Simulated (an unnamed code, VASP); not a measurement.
# Cross-check of HfO2 (P2_1/c) between VASP and the unnamed code, part 2 of 2

Aim: how closely do two programs agree when they are given the same cell, functional and k mesh? The cell is taken from a series of runs on this material, whose earlier steps may have relaxed, scaled, displaced or heated it; both programs get it as it stands.

VASP 6.6.1 and the unnamed code.

So far: The starting structure; VASP: single point, PBE0 form with 20 % exact exchange.

### 3. The unnamed code: single point, PBE0 form with 20 % exact exchange

Level of this step: the unnamed code beside VASP: Kohn-Sham DFT, plane waves, PBE0 form with 20 % exact exchange (unnamed code).

The unnamed code runs on its PAW soft_1 files.

The same cell, functional and mesh now go to the unnamed code.

input.yaml reads:

```yaml
crystal:
  lattice:
    - [5.09606207, 0.0, -0.00164836]
    - [0.0, 5.17753054, 0.0]
    - [-0.87817712, 0.0, 5.19733713]
  atoms:
    - { symbol: Hf, position: [0.277155, 0.457022, 0.708187] }
    - { symbol: Hf, position: [0.722845, 0.957022, 0.791813] }
    - { symbol: Hf, position: [0.722845, 0.542978, 0.291813] }
    - { symbol: Hf, position: [0.277155, 0.042978, 0.208187] }
    - { symbol: O, position: [0.447132, 0.741797, 0.980022] }
    - { symbol: O, position: [0.552868, 0.241797, 0.519978] }
    - { symbol: O, position: [0.552868, 0.258203, 0.019978] }
    - { symbol: O, position: [0.447132, 0.758203, 0.480022] }
    - { symbol: O, position: [0.071295, 0.337466, 0.340782] }
    - { symbol: O, position: [0.928705, 0.837466, 0.159218] }
    - { symbol: O, position: [0.928705, 0.662534, 0.659218] }
    - { symbol: O, position: [0.071295, 0.162534, 0.840782] }
basis:
  ecutwfc: 420.0
  ecutrho_ratio: 4
  xc_grid: 2
  fft_grid_basis: typed
  precision: f64
kpoints:
  mp_grid: { grid: [2, 2, 2] }
  band_path: { path: [VBM, CBM], npoints: 1 }
hamiltonian:
  xc: { preset: pbe0, exx: 0.2 }
  pseudopotentials:
    kind: paw
    paw: { folder: soft_1, O: "soft_1/O.paw", Hf: "soft_1/Hf.paw" }
scf:
  max_iter: 60
  occupations: { method: fixed }
output:
  forces: true
checkpoint:
  write: "../host.a20.run"
  compress: false
  write_wavefunctions: true
  write_every: 100000
```

Launch:

```
$ dft run input.yaml --threads 32 --pin off --max-ram 84787MiB --backend cuda --events-out ev --progress --plain --runs-dir out --max-vram 78GiB
```

Numbers of over 12 decimals in the logs are rounded to 6 here.

Log:

```text
Engine: dft, aarch64-unknown-linux-gnu
Pseudopotentials: kind: paw
Pseudopotential: Hf, paw, valence charge 26, recommended cutoff 420 eV (normal), soft_1/Hf.paw
Pseudopotential: O, paw, valence charge 6, recommended cutoff 420 eV (normal), soft_1/O.paw
Functional definition: unnamed
  parameter a_1 = 0.2
  exchange = (1 - a_1)*pbe_x + a_1*exact_x
  correlation = pbe_c
davidson cushion auto → on  (no smearing: the cushion is to keep the highest requested band from converging to the state above it; pin scf.eigensolver.cushion to override)
[...]
Crystal: 12 atoms, lattice volume = 137.124 Å³
Basis set: ecut = 420 eV, 2689 PW (Γ), exchange–correlation on 72×72×72 points (8 copies of the dense FFT grid, shifted against one another)
Bands: 92, of which v1, the nominal top of the filled ones, is band 76 counted from 1 (75 counted from 0)
Symmetry: 4 space group operations
Space group: P21/c (ITA 14), of the structure as read, at distance tolerance 5.2e-5 Å
k-points: 8
Non-local potential: Hf, projectors of the file, l = 0: 3, l = 1: 2, l = 2: 2, l = 3: 3
Non-local potential: O, projectors of the file, l = 0: 2, l = 1: 2, l = 2: 1
PAW form: soft (Blöchl's): semilocal exchange-correlation on the pseudo side does not see the compensation charge
PAW frozen core: Hf, regenerated for the run's functional, and the local potential with it (the file was generated under x = pbe(κ = 0.804, μ = 0.219515), c = pbe(β = 0.066725))
PAW frozen core: O, regenerated for the run's functional, and the local potential with it (the file was generated under x = pbe(κ = 0.804, μ = 0.219515), c = pbe(β = 0.066725))
PAW one-centre angular grid: Hf, 590 points (default); XC on 64 Gauss nodes
PAW one-centre angular grid: O, 110 points (default); XC on 64 Gauss nodes
Initial density: superposition of atomic densities (chi_scale 0.1, normalization cell, long waves kept (reshape's long-wave potential 0.02 eV rms))
Initial wavefunctions: pseudopotential atomic-orbital guess
[...]
Functional: x = pbe(κ = 0.804, μ = 0.219515), c = pbe(β = 0.066725), warm-up for x = 0.8 pbe(κ = 0.804, μ = 0.219515) + 0.2 exact, c = pbe(β = 0.066725)
SCF iter   1: F=—  HF=-67452.259265 eV  |Δ(HF+E_count)|=         —  Δρ=8.56e-2  dr2=8.21e0  Hψ=2064
preconditioner: auto → none  [insulator: Δε(μ)=3.233 eV  Ē_g=19.336 eV  n_scr=48 (ndim 8)  ℏωp=38.1 eV  f_vac=0.007]
SCF iter   2: F=—  HF=-67450.207094 eV  |Δ(HF+E_count)|=    2.05e0  Δρ=3.60e-2  dr2=1.40e0  Hψ=2220
[...]
SCF iter   7: F=-67449.976561 eV  HF=-67449.976573 eV  |Δ(HF+E_count)|=   2.88e-3  Δρ=2.81e-4  dr2=4.42e-5  Hψ=1852
SCF 1 stopped early in 7 iterations: F = -67449.976561 eV  dr2 = 4.42e-5
  greatest PAW one-centre occupation: 0.999 electrons in one spin orbital (limit 2), on the Hf atom at site 3 (counted from 0), in its partial waves of l = 0
[...]
Exchange kernel: α = 0.2000, full range, Wigner–Seitz truncation, v(0) = 3649.5466 eV·Å³, q-mesh 2×2×2, nearest image of the exchange supercell L = 10.19 Å, pair-density grid 30×30×30, without the augmentation charges, whose exchange is taken in its separable form by FFT convolution over the k-point mesh (sized by the pseudopotential files, 36×36×36 at the most), smooth part of the exact exchange by density-matrix co
Frozen-core exchange: fock
SCF iter   1: F=—  HF=-67443.659254 eV  |Δ(HF+E_count)|=         —  Δρ=9.11e-3  dr2=1.33e-1  Hψ=3934
preconditioner: auto → none  [insulator: Δε(μ)=6.125 eV  Ē_g=21.673 eV  n_scr=48 (ndim 8)  ℏωp=38.1 eV  f_vac=0.077]
SCF iter   2: F=—  HF=-67443.522514 eV  |Δ(HF+E_count)|=   1.37e-1  Δρ=6.95e-3  dr2=3.89e-2  Hψ=3321
[...]
SCF iter   7: F=-67443.559324 eV  HF=-67443.559332 eV  |Δ(HF+E_count)|=   4.09e-5  Δρ=9.01e-5  dr2=1.46e-5  Hψ=1946
SCF 2 stopped early in 7 iterations: F = -67443.559324 eV  dr2 = 1.46e-5
  Residual-converged pass: ⟨swp⟩=4.0  Hψ=2434  notcnv=0  max |occ|·‖R‖ = 5.8e-6 eV (tolerance 6.7e-6 eV)  dr2=1.47e-5  dr2_onsite=1.08e-6  max |Δocc| = 0.0e0
  greatest PAW one-centre occupation: 1.001 electrons in one spin orbital (limit 2), on the Hf atom at site 3 (counted from 0), in its partial waves of l = 0
hybrid outer 1: dexx = +5.090e-2 eV, tail = 1.69e-3 eV
[...]
Exchange kernel: α = 0.2000, full range, Wigner–Seitz truncation, v(0) = 3649.5466 eV·Å³, q-mesh 2×2×2, nearest image of the exchange supercell L = 10.19 Å, pair-density grid 30×30×30, without the augmentation charges, whose exchange is taken in its separable form by FFT convolution over the k-point mesh (sized by the pseudopotential files, 36×36×36 at the most), smooth part of the exact exchange by density-matrix co
Frozen-core exchange: fock
SCF iter   1: F=—  HF=-67443.558263 eV  |Δ(HF+E_count)|=         —  Δρ=8.23e-5  dr2=5.04e-6  Hψ=1624
[...]
SCF iter   5: F=-67443.558271 eV  HF=-67443.558271 eV  |Δ(HF+E_count)|=   2.90e-8  Δρ=8.93e-7  dr2=1.39e-9  Hψ=1992
SCF 3 converged in 5 iterations: F = -67443.558271 eV  dr2 = 1.39e-9
  Residual-converged pass: ⟨swp⟩=3.1  Hψ=1983  notcnv=0  max |occ|·‖R‖ = 8.3e-7 eV (tolerance 1.1e-6 eV)  dr2=1.37e-9  dr2_onsite=1.04e-10  max |Δocc| = 0.0e0
hybrid outer 2: dexx = +3.802e-6 eV, tail = 2.12e-7 eV, Δε = 4.92e-3 eV (about 1.77e-4 eV left of the loop's levels), ΔF = 3.98e-3 eV/Å (tail 1.08e-3)
[...]
Frozen-core exchange: fock
SCF iter   1: F=—  HF=-67443.558271 eV  |Δ(HF+E_count)|=         —  Δρ=2.96e-6  dr2=1.19e-8  Hψ=1711
[...]
SCF iter   2: F=-67443.558271 eV  HF=-67443.558271 eV  |Δ(HF+E_count)|=   2.04e-9  Δρ=6.21e-7  dr2=4.27e-10  Hψ=2209
SCF 4 converged in 2 iterations: F = -67443.558271 eV  dr2 = 4.27e-10
[...]
hybrid outer 3: dexx = +1.940e-9 eV, tail = 1.32e-9 eV, Δε = 6.29e-5 eV (about 1.05e-5 eV left of the loop's levels), ΔF = 9.93e-5 eV/Å (tail 2.40e-4)
[...]
NSCF: frozen V_eff on 80 k-points
[...]
NSCF: frozen V_eff on 80 k-points
[...]
NSCF: frozen V_eff on 80 k-points
[...]
NSCF: frozen V_eff on 80 k-points
[...]
NSCF: frozen V_eff on 7 k-points
[...]
NSCF: frozen V_eff on 17 k-points
[...]
NSCF: frozen V_eff on 27 k-points
[...]
NSCF: frozen V_eff on 14 k-points
[...]
NSCF: frozen V_eff on 7 k-points
[...]
NSCF: frozen V_eff on 2 k-points
hybrid SCF converged: 3 outer / 14 inner (+7 warm-up), last move |dexx| = 1.94e-9 eV, tail = 1.32e-9 eV
Stability not checked: this state was not tested for a lower state beside it, because the functional holds exact exchange (a hybrid, or Hartree-Fock), whose exchange loop this test does not read (fock_operator; see scf.lower_state_search)
Free energy (F): -67443.558271 eV
Frozen-core exchange: fock
Harris-Foulkes:  -67443.558271 eV  (|F-HF|=1.89e-10)
Internal energy: -67443.558271 eV  (E = F + TS)
E sigma→0 (E₀):  -67443.558271 eV
Fermi energy:    11.987068 eV
--- Per-component energies (eV) ---
  E_band       = -506.093717
  E_kinetic    = 2971.449526
  E_local      = -29429.438356  (includes V_loc(G=0)·N_el)
  E_nonlocal   = 625.361644
  E_hartree    = 13992.949626
  E_xc         = -1335.691689
  E_vxc        = -1428.308745  (∫ρ·V_xc dr)
  E_exx        = -545.335867  (= α·E_x^exact, valence–valence)
  E_paw        = -31815.906592  (= ΣΔE_a)
  E_vpaw       = -140.391532  (= ΣTr[D̂ρ^β])
  E_aug_tail   = 0.006443  (compensation charges beyond the density's cutoff)
  E_ewald      = -21910.386776
  E_core_change = 3.433771  (= ΣΔE_core)
  E_smearing   = -0.000000  (= −TS)
  E_closure    = -0.000000  (closes the sum)
  Σ components = -67443.558271   (vs F -67443.558271, Δ=0.00e0)
--- Forces (eV/Å), atoms counted from 1 ---
  atom   1  Hf    -0.11875871     0.06059106    -0.05282711
  atom   2  Hf     0.11875871     0.06059106     0.05282711
  atom   3  Hf     0.11875871    -0.06059106     0.05282711
  atom   4  Hf    -0.11875871    -0.06059106    -0.05282711
  atom   5  O      0.01773953     0.00200028     0.00391737
  atom   6  O     -0.01773953     0.00200028    -0.00391737
  [... 6 more lines of this table ...]
  max |Σ_I F_I| component: 2.17e-19 eV/Å
--- Band table (eV; the first three rows and the last of 8) ---
  k-point 0: bands = ["-50.4838", "-50.4595", "-50.4558", "-50.4547", "-18.5580", "-18.5191", "-18.5021", "-18.2452", "-18.1744", "-18.1345", "-18.0871", "-18.0588", "-18.0173", "-17.9986", "-17.9514"
  k-point 1: bands = ["-50.4709", "-50.4709", "-50.4559", "-50.4559", "-18.4008", "-18.4008", "-18.3732", "-18.3732", "-18.2427", "-18.2427", "-18.0514", "-18.0514", "-18.0365", "-18.0365", "-17.9830"
  k-point 2: bands = ["-50.4732", "-50.4732", "-50.4536", "-50.4536", "-18.4335", "-18.4335", "-18.3138", "-18.3138", "-18.2478", "-18.2478", "-18.1054", "-18.1054", "-18.0663", "-18.0663", "-17.9225"
  k-point 7: bands = ["-50.4669", "-50.4669", "-50.4599", "-50.4599", "-18.5365", "-18.5365", "-18.4935", "-18.4935", "-18.0824", "-18.0824", "-18.0181", "-18.0181", "-18.0081", "-18.0081", "-17.9369"
  guard bands above this table: 9 of the run's 92 bands. The solve was not asked for them (output.publish_guard_bands: true or output.eigenvalues: true publishes all)
```

Elapsed: 3 min, on 1 × NVIDIA GB200 (shared by up to 2 runs) with 32 threads of Arm Neoverse V2, shared host; peak memory 1.5 GiB.

In the SCF lines HF is the Harris–Foulkes energy and dr2 the Hartree energy of the density residual, in eV; the loop may stop once dr2 is under the threshold and the program's other checks hold. Hψ counts applications of the Hamiltonian.

### 4. Differences

Known differences besides the potentials themselves: exact exchange at q = 0 is treated differently, which shows on coarse meshes; VASP keeps PBE cores, the unnamed code makes them for the functional; fixed occupations in the unnamed code, narrow Gaussian smearing in VASP; the data sets hold 152 valence electrons in the unnamed code (on its PAW soft_1 files) and 88 in VASP; the cutoff is 420 eV in the unnamed code and 520 eV in VASP; VASP takes a coarser grid for exact exchange (PRECFOCK = Fast). Total energies have different zeros and are not compared.

The two programs side by side:

```tsv
quantity	unnamed code	VASP	difference
gap on the k mesh (eV)	5.958	5.906	+0.052
```

Forces on 7 of the 12 atoms, those with the largest forces and the largest differences (eV/Å; atoms numbered as in POSCAR):

```tsv
atom	unnamed code x, y, z	VASP x, y, z
Hf1	-0.119, 0.061, -0.053	-0.190, 0.019, -0.114
Hf2	0.119, 0.061, 0.053	0.191, 0.019, 0.114
Hf3	0.119, -0.061, 0.053	0.191, -0.019, 0.114
Hf4	-0.119, -0.061, -0.053	-0.190, -0.019, -0.114
O10	-0.037, -0.001, -0.025	-0.040, -0.010, -0.072
O11	-0.037, 0.001, -0.025	-0.040, 0.010, -0.072
O12	0.037, 0.001, 0.025	0.040, 0.010, 0.072
```

The forces differ by 43 meV/Å r.m.s., which is 51.4 % of the r.m.s. force of 0.083 eV/Å (both taken over all components). A gap on the mesh is an upper bound, since the band edges may lie between its points; neither run holds spin-orbit coupling, which can move the band edges of a compound of Hf.

### 5. What came out

```json
{"r.m.s. force difference (single point, PBE0 form with 20 % exact exchange)": "43 meV/Å", "difference in gap on the k mesh (single point, PBE0 form with 20 % exact exchange)": "0.052 eV"}
```

**Reading.** The r.m.s. force difference is 43 meV/Å (single point, PBE0 form with 20 % exact exchange), beyond the 12 meV/Å picked in this series as the mark of a large difference. The data sets hold unlike numbers of valence electrons (152 in the unnamed code and 88 in VASP), so part of the differences may come from the potentials. What causes the difference of the single point, PBE0 form with 20 % exact exchange pair stays open here. How closely two codes agree says nothing of how well the functional describes the real material.

[Lines on the potential files, build, host, timing and source positions are cut from VASP's logs without a mark.]

[Logs are printed without paths, hosts, clocks, repeated set-up lines and the standing remarks that a program may print on its own settings, such as how far it seeks lower states.]

[Hosts, paths, dates, database ids (printed as entryN), source tags and the programs' standing remarks are cut or masked in the printed files.]

[VASP runs that did not converge can be left out without a line of their own.]
